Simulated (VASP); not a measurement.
# BN: G0W0 on PBE, by k mesh and long-wave term of the screening

BN, P6_3/mmc (no. 194), 4 atoms in the cell. PBE, GW; PAW potentials N_GW, B_GW (PBE set).

| k mesh | Long-wave term of the screening | Quasiparticle gap on the mesh (eV) | Gap of the starting point on the mesh (eV) | Quasiparticle gap at the zone centre (eV) | Starting gap at the zone centre (eV) | Correction of the gap between the band edges on the mesh (eV) | Time (s) |
|---|---|---|---|---|---|---|---|
| 2 × 2 × 1 | perturbation theory (k.p) | 5.34 | 4.42 | 6.75 | 6.25 | 0.92 | 5.1 |
| 2 × 2 × 1 | finite differences along k (LPEAD) | 6.48 | 4.42 | 7.90 | 6.25 | 2.06 | 6.0 |
| 3 × 3 × 1 | perturbation theory (k.p) | 6.37 | 4.92 | 7.73 | 6.50 | 1.45 | 6.4 |
| 3 × 3 × 1 | finite differences along k (LPEAD) | 6.54 | 4.92 | 7.90 | 6.50 | 1.62 | 7.2 |
| 4 × 4 × 1 | perturbation theory (k.p) | ? | ? | ? | ? | ? | 9.4 |
| 4 × 4 × 1 | finite differences along k (LPEAD) | 6.35 | 4.71 | 7.90 | 6.54 | 1.64 | 10 |

What would be expected in the open row?

Answer: Quasiparticle gap on the mesh (eV): 6.28, Gap of the starting point on the mesh (eV): 4.71, Quasiparticle gap at the zone centre (eV): 7.83, Starting gap at the zone centre (eV): 6.54, Correction of the gap between the band edges on the mesh (eV): 1.57.

Limits: rows 1, 2: the gaps are those between levels on the 2 × 2 × 1 mesh, and the dielectric constant is that of this mesh, not the crystal's own; the mesh is coarse, so gaps may be off by 0.1 eV or more; rows 3, 4: the gaps are those between levels on the 3 × 3 × 1 mesh, and the dielectric constant is that of this mesh, not the crystal's own; the mesh is coarse, so gaps may be off by 0.1 eV or more; rows 5, 6: the gaps are those between levels on the 4 × 4 × 1 mesh, and the dielectric constant is that of this mesh, not the crystal's own.

## Input of the first row

INCAR.step1:
```
SYSTEM = BN
PREC = Accurate
ENCUT = 500
ISMEAR = 0
SIGMA = 0.05
LASPH = .True.
LREAL = .False.
GGA = PE
ALGO = Normal
EDIFF = 1E-8
NELM = 150
LWAVE = .True.
LCHARG = .False.
```

INCAR.step2, as INCAR.step1 but for:
```
- ALGO = Normal
- NELM = 150
+ ALGO = Exact
+ NELM = 1
+ ISTART = 1
+ NBANDS = 104
+ LOPTICS = .True.
```

INCAR.step3:
```
SYSTEM = BN
PREC = Accurate
ENCUT = 500
ISMEAR = 0
SIGMA = 0.05
LASPH = .True.
LREAL = .False.
GGA = PE
ALGO = EVGW0
NBANDS = 104
NBANDSGW = 12
ENCUTGW = 130
NOMEGA = 50
PRECFOCK = Fast
ISTART = 1
LWAVE = .False.
LCHARG = .False.
NELMGW = 1
OMEGAMAX = 20
```

KPOINTS:
```
k-points
0
Gamma
  2 2 1
```

POSCAR:
```
BN
1.0
    2.4982400000      0.0000000000      0.0000000000
   -1.2491200000      2.1635393048      0.0000000000
    0.0000000000      0.0000000000      6.6357000000
N B
2 2
Direct
    0.6666666667      0.3333333333      0.2500000000
    0.3333333333      0.6666666667      0.7500000000
    0.6666666667      0.3333333333      0.7500000000
    0.3333333333      0.6666666667      0.2500000000
```

Commands (each step's output is kept before the next begins):
```
cat potpaw_PBE.64/N_GW/POTCAR potpaw_PBE.64/B_GW/POTCAR > POTCAR
cp INCAR.step1 INCAR
mpirun -np 4 vasp_std > vasp.out
cp INCAR.step2 INCAR
mpirun -np 4 vasp_std > vasp.out
cp INCAR.step3 INCAR
mpirun -np 4 vasp_std > vasp.out
```

Changes of the last row against the first:
```
(step 1)
+ KPAR = 2
(step 2)
+ LPEAD = True
+ KPAR = 2
(step 3)
+ KPAR = 2
(KPOINTS)
-  2 2 1
+  4 4 1
```

VASP 6.6.1 took 5.1 s on 4 cores (Intel Xeon Platinum 8488C (Sapphire Rapids)), a shared host.
